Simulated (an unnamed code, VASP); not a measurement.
# AgBr: VASP beside the unnamed code

Aim: how closely do two programs agree when they are given the same cell, functional and k mesh? The cell is taken from a series of VASP runs on this material, whose earlier steps may have relaxed, scaled or displaced it; both programs get it as it stands.

Program: the unnamed code. Level of theory: plane waves, with VASP 6.6.1 beside it; elastic constants at LDA and zone-centre phonons at LDA. Results are calculated unless marked as measured.

### 1. Set-up

It takes space group Fm-3m (No. 225, cubic). Conventional cell: a = 5.588 Å, b = 5.588 Å, c = 5.588 Å, α = 90.00°, β = 90.00°, γ = 90.00°. Ag has 6 Br at 2.79 Å nearest. Nearest to Br lie 6 Ag at 2.79 Å. Farther neighbours and most contacts between anions are not listed.

Coordinates:

```cif
data_structure
_symmetry_space_group_name_H-M 'P 1'
_symmetry_Int_Tables_number 1
_cell_length_a 3.9513
_cell_length_b 3.9513
_cell_length_c 3.9513
_cell_angle_alpha 60.000
_cell_angle_beta 60.000
_cell_angle_gamma 60.000
_cell_volume 43.62
loop_
_atom_site_label
_atom_site_type_symbol
_atom_site_fract_x
_atom_site_fract_y
_atom_site_fract_z
_atom_site_occupancy
Ag1 Ag 0.00000 0.00000 0.00000 1
Br2 Br 0.50000 0.50000 0.50000 1
```

### 2. VASP: elastic constants, LDA

Elastic constants are differences of stresses under small strains, so they test the stress and the mesh.

Lines of VASP's logs that name or quote its potential files are left out.

INCAR

```
SYSTEM = AgBr
PREC = Accurate
ENCUT = 700
EDIFF = 1E-08
NELM = 100
ISMEAR = 0
SIGMA = 0.03
LREAL = .FALSE.
ALGO = Normal
GGA = CA
NBANDS = 15
LASPH = .TRUE.
LORBIT = 11
LWAVE = .FALSE.
LCHARG = .FALSE.
KPAR = 4
IBRION = 6
NFREE = 2
POTIM = 0.015
ISIF = 3
NSW = 1
```

POSCAR

```
AgBr
1.0
    0.0000000000      2.7939960481      2.7939960481
    2.7939960481      0.0000000000      2.7939960481
    2.7939960481      2.7939960481      0.0000000000
Ag Br
1 1
Direct
    0.0000000000      0.0000000000      0.0000000000
    0.5000000000      0.5000000000      0.5000000000
```

KPOINTS

```
Automatic mesh
0
Gamma
8 8 8
0 0 0
```

Potentials, in the order of the species: Ag and Br (LDA family, release 64).

Run with:

```sh
> mpirun -np 4 vasp_std
```

Numbers of over 12 decimals in the logs are rounded to 6 here.

The program printed:

```text
[banner, memory and clock lines left out]
running    4 mpi-ranks, on    1 nodes
 distrk:  each k-point on    1 cores,    4 groups
 distr:  one band on    1 cores,    1 groups

 POSCAR found type information on POSCAR AgBr
 POSCAR found :  2 types and       2 ions
 LDA part: xc-table for (Slater(with rela. corr.)+CA(PZ))
 , standard interpolation
 POSCAR, INCAR and KPOINTS ok, starting setup
 FFT: planning ... GRIDC
 FFT: planning ... GRID_SOFT
 FFT: planning ... GRID
 WAVECAR not read
 entering main loop
       N       E                     dE             d eps       ncg     rms          rms(c)
DAV:   1     0.118877915141E+03    0.11888E+03   -0.10047E+04   870   0.137E+03
DAV:   2    -0.194379998775E+01   -0.12082E+03   -0.11229E+03  1066   0.267E+02
DAV:   3    -0.649798450168E+01   -0.45542E+01   -0.45414E+01  1031   0.522E+01
DAV:   4    -0.652596629991E+01   -0.27982E-01   -0.27980E-01  1094   0.437E+00
DAV:   5    -0.652622640393E+01   -0.26010E-03   -0.26010E-03  1080   0.413E-01    0.774E+00
DAV:   6    -0.641933079873E+01    0.10690E+00   -0.22445E-01   989   0.694E+00    0.511E+00
DAV:   7    -0.641333685025E+01    0.59939E-02   -0.42736E-02   961   0.149E+00    0.176E+00
DAV:   8    -0.641207886481E+01    0.12580E-02   -0.24688E-03  1087   0.532E-01    0.242E-01
DAV:   9    -0.641197282554E+01    0.10604E-03   -0.37339E-04  1066   0.206E-01    0.435E-02
DAV:  10    -0.641197323086E+01   -0.40532E-06   -0.91441E-06  1024   0.444E-02    0.131E-02
DAV:  11    -0.641197461669E+01   -0.13858E-05   -0.33057E-06  1087   0.143E-02    0.601E-03
DAV:  12    -0.641197441606E+01    0.20062E-06   -0.21142E-07  1053   0.528E-03    0.292E-03
DAV:  13    -0.641197440422E+01    0.11848E-07   -0.15890E-07  1038   0.275E-03    0.945E-04
DAV:  14    -0.641197440396E+01    0.25261E-09   -0.23545E-09   631   0.443E-04
   1 F= -.64119744E+01 E0= -.64119744E+01  d E =-.134825E-13
[... from here on, the cycles between the ionic steps are left out ...]
   2 F= -.64091507E+01 E0= -.64091507E+01  d E =-.112357E-12
   3 F= -.64088802E+01 E0= -.64088802E+01  d E =-.382867E-16
   9 F= -.64117481E+01 E0= -.64117481E+01  d E =-.121596E-13
  10 F= -.64117482E+01 E0= -.64117482E+01  d E =-.343348E-12
  11 F= -.64117481E+01 E0= -.64117481E+01  d E =-.899292E-14
  12 F= -.64117482E+01 E0= -.64117482E+01  d E =-.343679E-12
  13 F= -.64117481E+01 E0= -.64117481E+01  d E =-.934240E-14
  14 F= -.64117959E+01 E0= -.64117959E+01  d E =-.130055E-13
  15 F= -.64117959E+01 E0= -.64117959E+01  d E =-.129995E-13
  16 F= -.64117962E+01 E0= -.64117962E+01  d E =-.130068E-13
 Finite differences progress:
  Degree of freedom:   8/  8
  Displacement:        1/  2
  Total:              15/ 16
 bond charge predicted
       N       E                     dE             d eps       ncg     rms          rms(c)
DAV:   1    -0.640914274451E+01    0.26535E-02   -0.79999E-01  1777   0.498E+00    0.257E-01
DAV:   2    -0.641183598084E+01   -0.26932E-02   -0.28896E-02  1980   0.107E+00    0.431E-02
DAV:   3    -0.641180756546E+01    0.28415E-04   -0.10081E-04  2267   0.854E-02    0.314E-02
DAV:   4    -0.641179576541E+01    0.11800E-04   -0.38514E-05  2022   0.405E-02    0.121E-02
DAV:   5    -0.641179629250E+01   -0.52710E-06   -0.59896E-06  2050   0.145E-02    0.335E-03
DAV:   6    -0.641179626316E+01    0.29349E-07   -0.18688E-07  2309   0.300E-03    0.232E-03
DAV:   7    -0.641179624135E+01    0.21806E-07   -0.34254E-08  2014   0.143E-03    0.535E-04
DAV:   8    -0.641179624170E+01   -0.35311E-09   -0.61190E-09  1475   0.455E-04
  17 F= -.64117962E+01 E0= -.64117962E+01  d E =-.130047E-13
 Finite differences progress:
  Degree of freedom:   8/  8
  Displacement:        2/  2
  Total:              16/ 16
```

From OUTCAR (step 2):

```text
ion  position               nearest neighbor table
   1  0.000  0.000  0.000-   2 2.79   2 2.79   2 2.79   2 2.79   2 2.79   2 2.79
   2  0.500  0.500  0.500-   1 2.79   1 2.79   1 2.79   1 2.79   1 2.79   1 2.79

  LATTYP: Found a face centered cubic cell.
 ALAT       =     5.5879920962

 Subroutine GETGRP returns: Found 48 space group operations
 (whereof 48 operations were pure point group operations)

The static configuration has the point symmetry O_h .

 Found     29 irreducible k-points:

   k-points           NKPTS =     29   k-points in BZ     NKDIM =     29   number of bands    NBANDS=     15

   dimension x,y,z NGX =    36 NGY =   36 NGZ =   36
   dimension x,y,z NGXF=    72 NGYF=   72 NGZF=   72

   ENCUT  =  700.0 eV  51.45 Ry    7.17 a.u.   8.52  8.52  8.52*2*pi/ulx,y,z

   NELECT =      18.0000    total number of electrons

 k-points in reciprocal lattice and weights: Automatic mesh
   0.00000000  0.00000000  0.00000000       0.002
   0.12500000  0.00000000  0.00000000       0.016
   0.25000000  0.00000000  0.00000000       0.016
   0.37500000  0.00000000  0.00000000       0.016
   0.50000000  0.00000000  0.00000000       0.008
   0.12500000  0.12500000  0.00000000       0.012
   0.25000000  0.12500000  0.00000000       0.047
   0.37500000  0.12500000  0.00000000       0.047
   0.50000000  0.12500000  0.00000000       0.047
[...]
-0.37500000  0.50000000  0.12500000       0.023
  -0.25000000  0.50000000  0.25000000       0.012

 average (electrostatic) potential at core
       1 -73.3400       2 -67.2630

 E-fermi :   4.6984

 k-point     1 :       0.0000    0.0000    0.0000
  band No.  band energies     occupation
    ...
      5       1.3030      2.00000
      6       1.3055      2.00000
      7       2.3229      2.00000
      8       2.3229      2.00000
      9       2.3252      2.00000
     10       4.9693      0.00000
     11      14.3682      0.00000
     12      14.3686      0.00000
     13      14.3686      0.00000
     14      15.2474      0.00000
    ...

 k-point     2 :       0.1250    0.0000    0.0000
  band No.  band energies     occupation
    ...
      5       1.3564      2.00000
      6       1.3565      2.00000
      7       1.9153      2.00000
      8       2.8483      2.00000
      9       2.8496      2.00000
     10       5.9146      0.00000
     11      12.9019      0.00000
     12      13.9851      0.00000
     13      13.9857      0.00000
     14      15.4946      0.00000
    ...

 k-point     3 :       0.2500    0.0000    0.0000
  band No.  band energies     occupation
    ...
      5       1.4895      2.00000
      6       1.4896      2.00000
      7       1.8771      2.00000
      8       3.6469      2.00000
      9       3.6474      2.00000
     10       7.3191      0.00000
     11      11.5295      0.00000
     12      12.5847      0.00000
     13      12.5854      0.00000
     14      15.6211      0.00000
    ...

  Total       -0.0009646     -0.0051512     -0.0051512      0.0000000      0.0000000     -0.0000000
  in kB       -0.0354273     -0.1891966     -0.1891966      0.0000000      0.0000000     -0.0000000
  external PRESSURE =      -0.1379401 kB  Pullay stress =       0.0000000 kB

  energy-cutoff  :      700.00
  volume of cell :       43.62
      direct lattice vectors                 reciprocal lattice vectors
     0.000000000  2.793996048  2.793996048    -0.178955156  0.178955156  0.178955156
     2.793996048  0.000000000  2.793996048     0.178955156 -0.178955156  0.178955156
     2.793996048  2.793996048  0.000000000     0.178955156  0.178955156 -0.178955156

 POSITION                                       TOTAL-FORCE (eV/Angst)
 -----------------------------------------------------------------------------------
      0.00000      0.00000      0.00000        -0.023767      0.000000      0.000000
      2.77900      2.79400      2.79400         0.023767      0.000000      0.000000
 -----------------------------------------------------------------------------------
    total drift:                                0.000041     -0.000000     -0.000000

  FREE ENERGIE OF THE ION-ELECTRON SYSTEM (eV)
  ---------------------------------------------------
  free  energy   TOTEN  =        -6.4117962417 eV

  energy  without entropy=       -6.4117962417  energy(sigma->0) =       -6.41179624

  SYMMETRIZED ELASTIC MODULI (kBar)
 Direction    XX          YY          ZZ          XY          YZ          ZX
 --------------------------------------------------------------------------------
 XX         967.4808    465.8593    465.8593      0.0000      0.0000     -0.0000
 YY         465.8593    967.4808    465.8593      0.0000     -0.0000     -0.0000
 ZZ         465.8593    465.8593    967.4808     -0.0000      0.0000      0.0000
 XY           0.0000      0.0000     -0.0000     75.9978      0.0000      0.0000
 YZ           0.0000     -0.0000      0.0000      0.0000     75.9978      0.0000
 ZX          -0.0000     -0.0000      0.0000      0.0000      0.0000     75.9978
 --------------------------------------------------------------------------------

 Eigenvectors and eigenvalues of the dynamical matrix
 ----------------------------------------------------

   1 f  =    2.905125 THz    18.253439 2PiTHz   96.904542 cm-1    12.014627 meV
             X         Y         Z           dx          dy          dz
      0.000000  0.000000  0.000000     0.000383    0.652502    0.000000
      2.793996  2.793996  2.793996    -0.000444   -0.757787    0.000000

   2 f  =    2.905125 THz    18.253439 2PiTHz   96.904542 cm-1    12.014627 meV
             X         Y         Z           dx          dy          dz
      0.000000  0.000000  0.000000     0.000000    0.000000   -0.652502
      2.793996  2.793996  2.793996     0.000000    0.000000    0.757787

   3 f  =    2.905125 THz    18.253439 2PiTHz   96.904542 cm-1    12.014627 meV
             X         Y         Z           dx          dy          dz
      0.000000  0.000000  0.000000     0.652502   -0.000383    0.000000
      2.793996  2.793996  2.793996    -0.757787    0.000444    0.000000

   4 f/i=    0.000651 THz     0.004090 2PiTHz    0.021711 cm-1     0.002692 meV
             X         Y         Z           dx          dy          dz
      0.000000  0.000000  0.000000     0.667065    0.359535    0.000000
      2.793996  2.793996  2.793996     0.574385    0.309582    0.000000

   5 f/i=    0.000651 THz     0.004090 2PiTHz    0.021711 cm-1     0.002692 meV
             X         Y         Z           dx          dy          dz
      0.000000  0.000000  0.000000    -0.359535    0.667065    0.000000
      2.793996  2.793996  2.793996    -0.309582    0.574385    0.000000

   6 f/i=    0.000651 THz     0.004090 2PiTHz    0.021711 cm-1     0.002692 meV
             X         Y         Z           dx          dy          dz
      0.000000  0.000000  0.000000     0.000000    0.000000    0.757787
      2.793996  2.793996  2.793996     0.000000    0.000000    0.652502

 ELASTIC MODULI CONTR FROM IONIC RELAXATION (kBar)
 Direction    XX          YY          ZZ          XY          YZ          ZX
 --------------------------------------------------------------------------------
 XX           0.0000      0.0000      0.0000      0.0000      0.0000      0.0000
 YY           0.0000      0.0000      0.0000      0.0000      0.0000      0.0000
 ZZ           0.0000      0.0000      0.0000      0.0000      0.0000      0.0000
 XY           0.0000      0.0000      0.0000      0.0000      0.0000      0.0000
 YZ           0.0000      0.0000      0.0000      0.0000      0.0000      0.0000
 ZX           0.0000      0.0000      0.0000      0.0000      0.0000      0.0000
 --------------------------------------------------------------------------------

 TOTAL ELASTIC MODULI (kBar)
 Direction    XX          YY          ZZ          XY          YZ          ZX
 --------------------------------------------------------------------------------
 XX         967.4808    465.8593    465.8593      0.0000      0.0000     -0.0000
 YY         465.8593    967.4808    465.8593      0.0000     -0.0000     -0.0000
 ZZ         465.8593    465.8593    967.4808     -0.0000      0.0000      0.0000
 XY           0.0000      0.0000     -0.0000     75.9978      0.0000      0.0000
 YZ           0.0000     -0.0000      0.0000      0.0000     75.9978      0.0000
 ZX          -0.0000     -0.0000      0.0000      0.0000      0.0000     75.9978
 --------------------------------------------------------------------------------

 total charge
# of ion       s       p       d       tot
------------------------------------------
    1        0.263   0.192   9.332   9.788
    2        1.619   3.183   0.037   4.840
--------------------------------------------------
tot          1.883   3.375   9.370  14.627

[... 3 further parts left out ...]
```

CONTCAR:

```
AgBr
   1.00000000000000
     0.0000000000000000    2.7939960480999999    2.7939960480999999
     2.7939960480999999    0.0000000000000000    2.7939960480999999
     2.7939960480999999    2.7939960480999999    0.0000000000000000
  Ag              Br
     1     1
Direct
     0.0000000000000000    0.0000000000000000    0.0000000000000000
     0.5026843273472417    0.4973156726527582    0.4973156726527582
```

[end of part 1 of 2]

[Lines on the potential files, build, host, timing and source positions are cut from VASP's logs without a mark.]

[Logs are printed without paths, hosts, clocks, repeated set-up lines and the standing remarks that a program may print on its own settings, such as how far it seeks lower states.]

[Hosts, paths, dates, database ids (printed as entryN), source tags and the programs' standing remarks are cut or masked in the printed files.]
